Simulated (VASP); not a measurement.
**Vibrations of Bi2Te2Se at several levels of theory**

How much do the zone-centre frequencies of Bi2Te2Se depend on the functional? The starting structure is a computed structure from the Materials Project.

Main program and level: VASP 6.6.1; Kohn-Sham DFT with plane waves and PAW; LDA, PBEsol, PBE, PBEsol + D3(BJ) and r2SCAN.

## Step 1: Set-up

The structure is trigonal, space group R-3m (No. 166). The conventional cell has a = 4.322 Å, b = 4.322 Å, c = 31.757 Å, α = 90.00°, β = 90.00°, γ = 120.00°. Bi has 3 Te at 3.05 Å and 3 Se at 3.11 Å nearest. Nearest to Te lie 3 Bi at 3.05 Å. Nearest to Se lie 6 Bi at 3.11 Å. Farther neighbours and most contacts between anions are not listed.

Structure file:

```xyz
5
Lattice="-4.3219 0.0000 0.0000 2.1610 -3.7429 0.0000 2.1610 1.2476 10.5856" Properties=species:S:1:pos:R:3 pbc="T T T"
Bi   -2.1610   -1.2476    1.8542
Bi    2.1610   -1.2476    8.7314
Te    0.0000   -2.4953    3.6120
Te    0.0000    0.0000    6.9736
Se    0.0000    0.0000    0.0000
```

## Step 2: Modes with LDA

LDA, the lowest rung, knows the local density alone. The cell comes from a relaxation at this level, not shown (154.03 Å³).

File INCAR:

```
SYSTEM = Bi2Te2Se
PREC = Accurate
ENCUT = 450
EDIFF = 1E-08
NELM = 100
ISMEAR = 0
SIGMA = 0.03
LREAL = .FALSE.
ALGO = Normal
GGA = CA
NBANDS = 30
LORBIT = 11
LWAVE = .FALSE.
LCHARG = .FALSE.
KPAR = 8
IBRION = 6
NFREE = 2
POTIM = 0.015
NSW = 1
ISIF = 2
```

File POSCAR:

```
Bi2Te2Se
1.0
   -4.2678582106      0.0000000000      0.0000000000
    2.1339291053     -3.6960736302      0.0000000000
    2.1339291053      1.2320245434      9.7643333947
Bi Te Se
2 2 1
Direct
    0.7898669233      0.3949334617      0.1848003850
    0.2101330767      0.6050665383      0.8151996150
    0.5766715392      0.7883357695      0.3650073087
    0.4233284608      0.2116642305      0.6349926913
    0.0000000000      0.0000000000      0.0000000000
```

File KPOINTS:

```
Automatic mesh
0
Gamma
6 6 6
0 0 0
```

The projector-augmented-wave data sets are Bi_d, Te and Se (LDA family, release 64).

Started as:

```console
> mpirun -np 8 vasp_std
```

The log of the run:

```text
[banner, memory and clock lines left out]
running    8 mpi-ranks, on    1 nodes
 distrk:  each k-point on    1 cores,    8 groups
 distr:  one band on    1 cores,    1 groups

 POSCAR found type information on POSCAR BiTeSe
 POSCAR found :  3 types and       5 ions
|                                                                             |
|           W    W    AA    RRRRR   N    N  II  N    N   GGGG   !!!           |
|           W    W   A  A   R    R  NN   N  II  NN   N  G    G  !!!           |
|           W    W  A    A  R    R  N N  N  II  N N  N  G       !!!           |
|           W WW W  AAAAAA  RRRRR   N  N N  II  N  N N  G  GGG   !            |
|           WW  WW  A    A  R   R   N   NN  II  N   NN  G    G                |
|           W    W  A    A  R    R  N    N  II  N    N   GGGG   !!!           |
|                                                                             |
|     For optimal performance we recommend to set                             |
|       NCORE = 2 up to number-of-cores-per-socket                            |
|     NCORE specifies how many cores store one orbital (NPAR=cpu/NCORE).      |
|     This setting can greatly improve the performance of VASP for DFT.       |
|     The default, NCORE=1 might be grossly inefficient on modern             |
|     multi-core architectures or massively parallel machines. Do your        |
|     Unfortunately you need to use the default for GW and RPA                |
|     calculations (for HF NCORE is supported but not extensively tested      |
|     yet).                                                                   |
|                                                                             |

 LDA part: xc-table for (Slater(with rela. corr.)+CA(PZ))
 , standard interpolation
 POSCAR, INCAR and KPOINTS ok, starting setup
 FFT: planning ... GRIDC
 FFT: planning ... GRID_SOFT
 FFT: planning ... GRID
 WAVECAR not read
 entering main loop
       N       E                     dE             d eps       ncg     rms          rms(c)
DAV:   1     0.423733789102E+03    0.42373E+03   -0.20631E+04  1920   0.143E+03
DAV:   2     0.229195712599E+02   -0.40081E+03   -0.38734E+03  2078   0.382E+02
DAV:   3    -0.207954074168E+02   -0.43715E+02   -0.41668E+02  2430   0.140E+02
DAV:   4    -0.226401525385E+02   -0.18447E+01   -0.18258E+01  2228   0.302E+01
DAV:   5    -0.227261458648E+02   -0.85993E-01   -0.85956E-01  2592   0.657E+00    0.763E+00
DAV:   6    -0.223120649242E+02    0.41408E+00   -0.64887E-01  2416   0.544E+00    0.547E+00
DAV:   7    -0.223114748578E+02    0.59007E-03   -0.28733E-01  2390   0.221E+00    0.121E+00
DAV:   8    -0.223046501793E+02    0.68247E-02   -0.25225E-02  2196   0.117E+00    0.484E-01
DAV:   9    -0.223049392395E+02   -0.28906E-03   -0.88806E-03  2116   0.431E-01    0.776E-02
DAV:  10    -0.223048138623E+02    0.12538E-03   -0.51071E-04  2474   0.161E-01    0.368E-02
DAV:  11    -0.223048264009E+02   -0.12539E-04   -0.15211E-04  2152   0.566E-02    0.320E-02
DAV:  12    -0.223048265606E+02   -0.15968E-06   -0.23782E-05  2540   0.287E-02    0.127E-02
DAV:  13    -0.223048268661E+02   -0.30549E-06   -0.22900E-06  2502   0.892E-03    0.579E-03
DAV:  14    -0.223048266150E+02    0.25113E-06   -0.47221E-07  2334   0.558E-03    0.154E-03
DAV:  15    -0.223048266234E+02   -0.84292E-08   -0.19782E-07  1850   0.179E-03    0.571E-04
DAV:  16    -0.223048266209E+02    0.24520E-08   -0.11822E-08  1332   0.949E-04
   1 F= -.22304827E+02 E0= -.22304822E+02  d E =-.891176E-05
[... from here on, the cycles between the ionic steps are left out ...]
   2 F= -.22304490E+02 E0= -.22304486E+02  d E =-.896884E-05
   3 F= -.22304479E+02 E0= -.22304475E+02  d E =-.897043E-05
   4 F= -.22303975E+02 E0= -.22303973E+02  d E =-.434060E-05
   5 F= -.22303917E+02 E0= -.22303911E+02  d E =-.110170E-04
   6 F= -.22304381E+02 E0= -.22304377E+02  d E =-.885537E-05
   7 F= -.22304381E+02 E0= -.22304377E+02  d E =-.886329E-05
   8 F= -.22304126E+02 E0= -.22304121E+02  d E =-.105710E-04
   9 F= -.22304130E+02 E0= -.22304127E+02  d E =-.592704E-05
  10 F= -.22304485E+02 E0= -.22304480E+02  d E =-.893011E-05
  11 F= -.22304485E+02 E0= -.22304480E+02  d E =-.892907E-05
  12 F= -.22304338E+02 E0= -.22304334E+02  d E =-.833518E-05
 Finite differences progress:
  Degree of freedom:   6/  6
  Displacement:        1/  2
  Total:              11/ 12
 bond charge predicted
       N       E                     dE             d eps       ncg     rms          rms(c)
DAV:   1    -0.223020800132E+02    0.22585E-02   -0.75311E-01  1920   0.278E+00    0.235E-01
DAV:   2    -0.223043766959E+02   -0.22967E-02   -0.28726E-02  2356   0.841E-01    0.698E-02
DAV:   3    -0.223043537999E+02    0.22896E-04   -0.92434E-04  2574   0.351E-01    0.610E-02
DAV:   4    -0.223043477483E+02    0.60515E-05   -0.11823E-04  2266   0.622E-02    0.522E-02
DAV:   5    -0.223043382420E+02    0.95063E-05   -0.35353E-05  2118   0.611E-02    0.133E-02
DAV:   6    -0.223043385699E+02   -0.32790E-06   -0.71648E-06  2180   0.224E-02    0.551E-03
DAV:   7    -0.223043384671E+02    0.10288E-06   -0.76022E-07  2558   0.154E-02    0.253E-03
DAV:   8    -0.223043384770E+02   -0.99144E-08   -0.23731E-07  2388   0.331E-03    0.969E-04
DAV:   9    -0.223043384748E+02    0.21746E-08   -0.19923E-08  1474   0.252E-03
  13 F= -.22304338E+02 E0= -.22304334E+02  d E =-.833524E-05
 Finite differences progress:
  Degree of freedom:   6/  6
  Displacement:        2/  2
  Total:              12/ 12
```

It took 5.3 min on 8 MPI ranks of AMD EPYC 7R43, shared host; peak memory 5.5 GiB.

Lines that name or quote the potential files are left out of all logs, and their timing lines are given in words.

Parts of OUTCAR (step 2):

```text
ion  position               nearest neighbor table
   1  0.790  0.395  0.185-   3 3.03   3 3.03   3 3.03   5 3.05   5 3.05   5 3.05
   2  0.210  0.605  0.815-   4 3.03   4 3.03   4 3.03   5 3.05   5 3.05   5 3.05
   3  0.577  0.788  0.365-   1 3.03   1 3.03   1 3.03   4 3.61   4 3.61   4 3.61
   4  0.423  0.212  0.635-   2 3.03   2 3.03   2 3.03   3 3.61   3 3.61   3 3.61
   5  0.000  0.000  0.000-   1 3.05   2 3.05   1 3.05   2 3.05   2 3.05   1 3.05

  LATTYP: Found a trigonal (rhomboedric) cell.
 ALAT       =    10.0704391436
 COS(alpha) =     0.9101965232

 Subroutine GETGRP returns: Found 12 space group operations
 (whereof 12 operations were pure point group operations)

The static configuration has the point symmetry D_3d.

 Found     32 irreducible k-points:

   k-points           NKPTS =     32   k-points in BZ     NKDIM =     32   number of bands    NBANDS=     30

   dimension x,y,z NGX =    30 NGY =   30 NGZ =   70
   dimension x,y,z NGXF=    60 NGYF=   60 NGZF=  140

   ENCUT  =  450.0 eV  33.07 Ry    5.75 a.u.   7.38  7.38 17.42*2*pi/ulx,y,z

   NELECT =      48.0000    total number of electrons

 k-points in reciprocal lattice and weights: Automatic mesh
   0.00000000  0.00000000  0.00000000       0.005
   0.16666667 -0.00000000  0.00000000       0.028
   0.33333333 -0.00000000  0.00000000       0.028
   0.50000000  0.00000000 -0.00000000       0.014
   0.00000000  0.16666667  0.00000000       0.028
   0.16666667  0.16666667  0.00000000       0.056
   0.33333333  0.16666667  0.00000000       0.056
   0.00000000  0.33333333  0.00000000       0.028
   0.16666667  0.33333333  0.00000000       0.056
[...]
0.16666667  0.16666667  0.33333333       0.028
   0.00000000  0.00000000  0.50000000       0.005

 average (electrostatic) potential at core
       1-105.1291       2-105.1120       3 -88.9678       4 -88.9357       5 -58.1532

 E-fermi :   6.2084

 k-point     1 :       0.0000    0.0000    0.0000
  band No.  band energies     occupation
    ...
     20       4.5871      2.00000
     21       4.5871      2.00000
     22       5.2310      2.00000
     23       5.2310      2.00000
     24       6.1570      1.98458
     25       6.2598      0.01542
     26       6.9306      0.00000
     27       6.9306      0.00000
     28       8.1391      0.00000
     29       8.5222      0.00000
    ...

 k-point     2 :       0.1667   -0.0000    0.0000
  band No.  band energies     occupation
    ...
     20       4.4776      2.00000
     21       4.6079      2.00000
     22       4.7667      2.00000
     23       5.1467      2.00000
     24       5.6062      2.00000
     25       7.2553      0.00000
     26       7.5738      0.00000
     27       7.6408      0.00000
     28       8.3935      0.00000
     29       8.6534      0.00000
    ...

 k-point     3 :       0.3333   -0.0000    0.0000
  band No.  band energies     occupation
    ...
     20       3.7363      2.00000
     21       4.0679      2.00000
     22       4.4297      2.00000
     23       4.5200      2.00000
     24       4.5464      2.00000
     25       7.8439      0.00000
     26       8.3505      0.00000
     27       8.6512      0.00000
     28       8.9162      0.00000
     29       8.9958      0.00000
    ...

  Total       -0.0038829     -0.0038829     -0.0023623      0.0000000      0.0000000      0.0000000
  in kB       -0.0403901     -0.0403901     -0.0245728      0.0000000      0.0000000      0.0000000
  external PRESSURE =      -0.0351177 kB  Pullay stress =       0.0000000 kB

  energy-cutoff  :      450.00
  volume of cell :      154.03
      direct lattice vectors                 reciprocal lattice vectors
    -4.267858211  0.000000000  0.000000000    -0.234309565 -0.135278690  0.068275697
     2.133929105 -3.696073630  0.000000000     0.000000000 -0.270557381  0.034137848
     2.133929105  1.232024543  9.764333395     0.000000000  0.000000000  0.102413545

 POSITION                                       TOTAL-FORCE (eV/Angst)
 -----------------------------------------------------------------------------------
     -2.13393     -1.23202      1.80445         0.000000      0.000000     -0.016491
      2.13393     -1.23202      7.95988        -0.000000     -0.000000     -0.021236
     -0.00000     -2.46405      3.56405        -0.000000      0.000000     -0.013679
      0.00000     -0.00000      6.20028        -0.000000      0.000000     -0.013647
      0.00000      0.00000     -0.01500         0.000000     -0.000000      0.065053
 -----------------------------------------------------------------------------------
    total drift:                               -0.000004     -0.000002      0.000189

  FREE ENERGIE OF THE ION-ELECTRON SYSTEM (eV)
  ---------------------------------------------------
  free  energy   TOTEN  =       -22.3043384748 eV

  energy  without entropy=      -22.3043301396  energy(sigma->0) =      -22.30433431

 Eigenvectors and eigenvalues of the dynamical matrix
 ----------------------------------------------------

   1 f  =    4.503495 THz    28.296294 2PiTHz  150.220427 cm-1    18.624951 meV
             X         Y         Z           dx          dy          dz
     -2.133929 -1.232025  1.804453    -0.000000    0.000000    0.474747
      2.133929 -1.232025  7.959881     0.000000    0.000000   -0.474747
     -0.000000 -2.464049  3.564053    -0.000000    0.000000   -0.524037
      0.000000 -0.000000  6.200280    -0.000000    0.000000    0.524037
      0.000000  0.000000  0.000000     0.000000   -0.000000    0.000000

   2 f  =    4.072531 THz    25.588465 2PiTHz  135.845000 cm-1    16.842626 meV
             X         Y         Z           dx          dy          dz
     -2.133929 -1.232025  1.804453    -0.000000   -0.000000    0.378891
      2.133929 -1.232025  7.959881    -0.000000   -0.000000    0.378891
     -0.000000 -2.464049  3.564053     0.000000    0.000000   -0.574605
      0.000000 -0.000000  6.200280     0.000000    0.000000   -0.574605
      0.000000  0.000000  0.000000    -0.000000   -0.000000    0.229220

   3 f  =    3.860874 THz    24.258586 2PiTHz  128.784889 cm-1    15.967284 meV
             X         Y         Z           dx          dy          dz
     -2.133929 -1.232025  1.804453    -0.000000   -0.000000    0.280748
      2.133929 -1.232025  7.959881    -0.000000   -0.000000    0.280748
     -0.000000 -2.464049  3.564053     0.000000   -0.000000    0.002060
      0.000000 -0.000000  6.200280     0.000000   -0.000000    0.002060
      0.000000  0.000000  0.000000    -0.000000    0.000000   -0.917798

   4 f  =    3.544231 THz    22.269063 2PiTHz  118.222836 cm-1    14.657757 meV
             X         Y         Z           dx          dy          dz
     -2.133929 -1.232025  1.804453    -0.000001    0.092443   -0.000000
      2.133929 -1.232025  7.959881    -0.000001    0.092443    0.000000
     -0.000000 -2.464049  3.564053     0.000004   -0.427222    0.000000
      0.000000 -0.000000  6.200280     0.000004   -0.427222   -0.000000
      0.000000  0.000000  0.000000    -0.000007    0.786048    0.000000

   5 f  =    3.544231 THz    22.269063 2PiTHz  118.222836 cm-1    14.657757 meV
             X         Y         Z           dx          dy          dz
     -2.133929 -1.232025  1.804453     0.092443    0.000001    0.000000
      2.133929 -1.232025  7.959881     0.092443    0.000001    0.000000
     -0.000000 -2.464049  3.564053    -0.427222   -0.000004   -0.000000
      0.000000 -0.000000  6.200280    -0.427222   -0.000004   -0.000000
      0.000000  0.000000  0.000000     0.786048    0.000007   -0.000000

   6 f  =    3.412149 THz    21.439161 2PiTHz  113.817023 cm-1    14.111506 meV
             X         Y         Z           dx          dy          dz
     -2.133929 -1.232025  1.804453    -0.000004    0.373296    0.000000
      2.133929 -1.232025  7.959881     0.000004   -0.373296   -0.000000
     -0.000000 -2.464049  3.564053     0.000006   -0.600541    0.000000
      0.000000 -0.000000  6.200280    -0.000006    0.600541   -0.000000
      0.000000  0.000000  0.000000     0.000000    0.000000    0.000000

   7 f  =    3.412149 THz    21.439161 2PiTHz  113.817023 cm-1    14.111506 meV
             X         Y         Z           dx          dy          dz
     -2.133929 -1.232025  1.804453     0.373296    0.000004   -0.000000
      2.133929 -1.232025  7.959881    -0.373296   -0.000004    0.000000
     -0.000000 -2.464049  3.564053    -0.600541   -0.000006   -0.000000
      0.000000 -0.000000  6.200280     0.600541    0.000006    0.000000
      0.000000  0.000000  0.000000     0.000000    0.000000    0.000000

   8 f  =    2.439026 THz    15.324853 2PiTHz   81.357155 cm-1    10.086997 meV
             X         Y         Z           dx          dy          dz
     -2.133929 -1.232025  1.804453     0.000005    0.463065    0.000000
      2.133929 -1.232025  7.959881     0.000005    0.463065   -0.000000
     -0.000000 -2.464049  3.564053    -0.000004   -0.383704    0.000000
      0.000000 -0.000000  6.200280    -0.000004   -0.383704   -0.000000
      0.000000  0.000000  0.000000    -0.000005   -0.526008   -0.000000

   9 f  =    2.439026 THz    15.324853 2PiTHz   81.357155 cm-1    10.086997 meV
             X         Y         Z           dx          dy          dz
     -2.133929 -1.232025  1.804453     0.463065   -0.000005    0.000000
      2.133929 -1.232025  7.959881     0.463065   -0.000005    0.000000
     -0.000000 -2.464049  3.564053    -0.383704    0.000004    0.000000
      0.000000 -0.000000  6.200280    -0.383704    0.000004   -0.000000
      0.000000  0.000000  0.000000    -0.526008    0.000005    0.000000

  10 f  =    1.942196 THz    12.203177 2PiTHz   64.784681 cm-1     8.032273 meV
             X         Y         Z           dx          dy          dz
     -2.133929 -1.232025  1.804453    -0.000000   -0.000000   -0.524037
      2.133929 -1.232025  7.959881     0.000000   -0.000000    0.524037
     -0.000000 -2.464049  3.564053    -0.000000   -0.000000   -0.474747
      0.000000 -0.000000  6.200280     0.000000   -0.000000    0.474747
      0.000000  0.000000  0.000000     0.000000   -0.000000    0.000000

  11 f  =    1.238354 THz     7.780808 2PiTHz   41.307043 cm-1     5.121418 meV
             X         Y         Z           dx          dy          dz
     -2.133929 -1.232025  1.804453     0.000003    0.600541   -0.000000
      2.133929 -1.232025  7.959881    -0.000003   -0.600541    0.000000
     -0.000000 -2.464049  3.564053     0.000002    0.373296   -0.000000
      0.000000 -0.000000  6.200280    -0.000002   -0.373296    0.000000
      0.000000  0.000000  0.000000     0.000000   -0.000000   -0.000000

  12 f  =    1.238354 THz     7.780808 2PiTHz   41.307043 cm-1     5.121418 meV
             X         Y         Z           dx          dy          dz
     -2.133929 -1.232025  1.804453     0.600541   -0.000003   -0.000000
      2.133929 -1.232025  7.959881    -0.600541    0.000003    0.000000
     -0.000000 -2.464049  3.564053     0.373296   -0.000002   -0.000000
      0.000000 -0.000000  6.200280    -0.373296    0.000002    0.000000
      0.000000  0.000000  0.000000    -0.000000   -0.000000    0.000000

  13 f/i=    0.001867 THz     0.011730 2PiTHz    0.062273 cm-1     0.007721 meV
             X         Y         Z           dx          dy          dz
     -2.133929 -1.232025  1.804453     0.000000   -0.000000   -0.526899
      2.133929 -1.232025  7.959881     0.000000   -0.000000   -0.526899
     -0.000000 -2.464049  3.564053     0.000000   -0.000000   -0.412098
      0.000000 -0.000000  6.200280     0.000000   -0.000000   -0.412098
      0.000000  0.000000  0.000000     0.000000   -0.000000   -0.324199

  14 f/i=    0.004115 THz     0.025853 2PiTHz    0.137249 cm-1     0.017017 meV
             X         Y         Z           dx          dy          dz
     -2.133929 -1.232025  1.804453     0.526320    0.003640    0.000000
      2.133929 -1.232025  7.959881     0.526320    0.003640    0.000000
     -0.000000 -2.464049  3.564053     0.412607    0.002853    0.000000
      0.000000 -0.000000  6.200280     0.412607    0.002853    0.000000
      0.000000  0.000000  0.000000     0.324714    0.002245    0.000000

  15 f/i=    0.004115 THz     0.025853 2PiTHz    0.137249 cm-1     0.017017 meV
             X         Y         Z           dx          dy          dz
     -2.133929 -1.232025  1.804453    -0.003640    0.526320   -0.000000
      2.133929 -1.232025  7.959881    -0.003640    0.526320   -0.000000
     -0.000000 -2.464049  3.564053    -0.002853    0.412607   -0.000000
      0.000000 -0.000000  6.200280    -0.002853    0.412607   -0.000000
      0.000000  0.000000  0.000000    -0.002245    0.324714   -0.000000

 ELASTIC MODULI CONTR FROM IONIC RELAXATION (kBar)
 Direction    XX          YY          ZZ          XY          YZ          ZX
 --------------------------------------------------------------------------------
 XX        -174.2654    -40.7815   -191.4123     -0.0000    138.7881      0.0000
 YY         -40.7815   -174.2654   -191.4123     -0.0000   -138.7881      0.0000
 ZZ        -191.4123   -191.4123   -341.3508     -0.0000      0.0000      0.0000
 XY          -0.0000     -0.0000     -0.0000    -66.7419      0.0000    138.7882
 YZ         138.7881   -138.7881      0.0000      0.0000   -290.9124     -0.0000
 ZX           0.0000      0.0000      0.0000    138.7882     -0.0000   -290.9127
 --------------------------------------------------------------------------------

 total charge
# of ion       s       p       d       tot
------------------------------------------
    1        1.604   1.149   9.952  12.705
    2        1.604   1.149   9.952  12.705
    3        1.413   1.925   0.030   3.367
    4        1.413   1.925   0.030   3.367
    5        1.486   2.301   0.024   3.811
--------------------------------------------------
tot          7.520   8.447  19.987  35.955

[... 3 further parts left out ...]
```

The last energy, forces, stress and levels in OUTCAR belong to the last displaced cell, not to the cell of POSCAR.

LDA: the zone-centre modes are A1g (2) 150.2, A2u (2) 135.8, A2u (1) 128.8, Eu (2) 118.2, Eg (2) 113.8, Eu (1) 81.4, A1g (1) 64.8, Eg (1) 41.3 cm⁻¹.

[end of part 1 of 3]

[Lines on the potential files, build, host, timing and source positions are cut from VASP's logs without a mark.]

[Logs are printed without paths, hosts, clocks, repeated set-up lines and the standing remarks that a program may print on its own settings, such as how far it seeks lower states.]

[Hosts, paths, dates, database ids (printed as entryN), source tags and the programs' standing remarks are cut or masked in the printed files.]
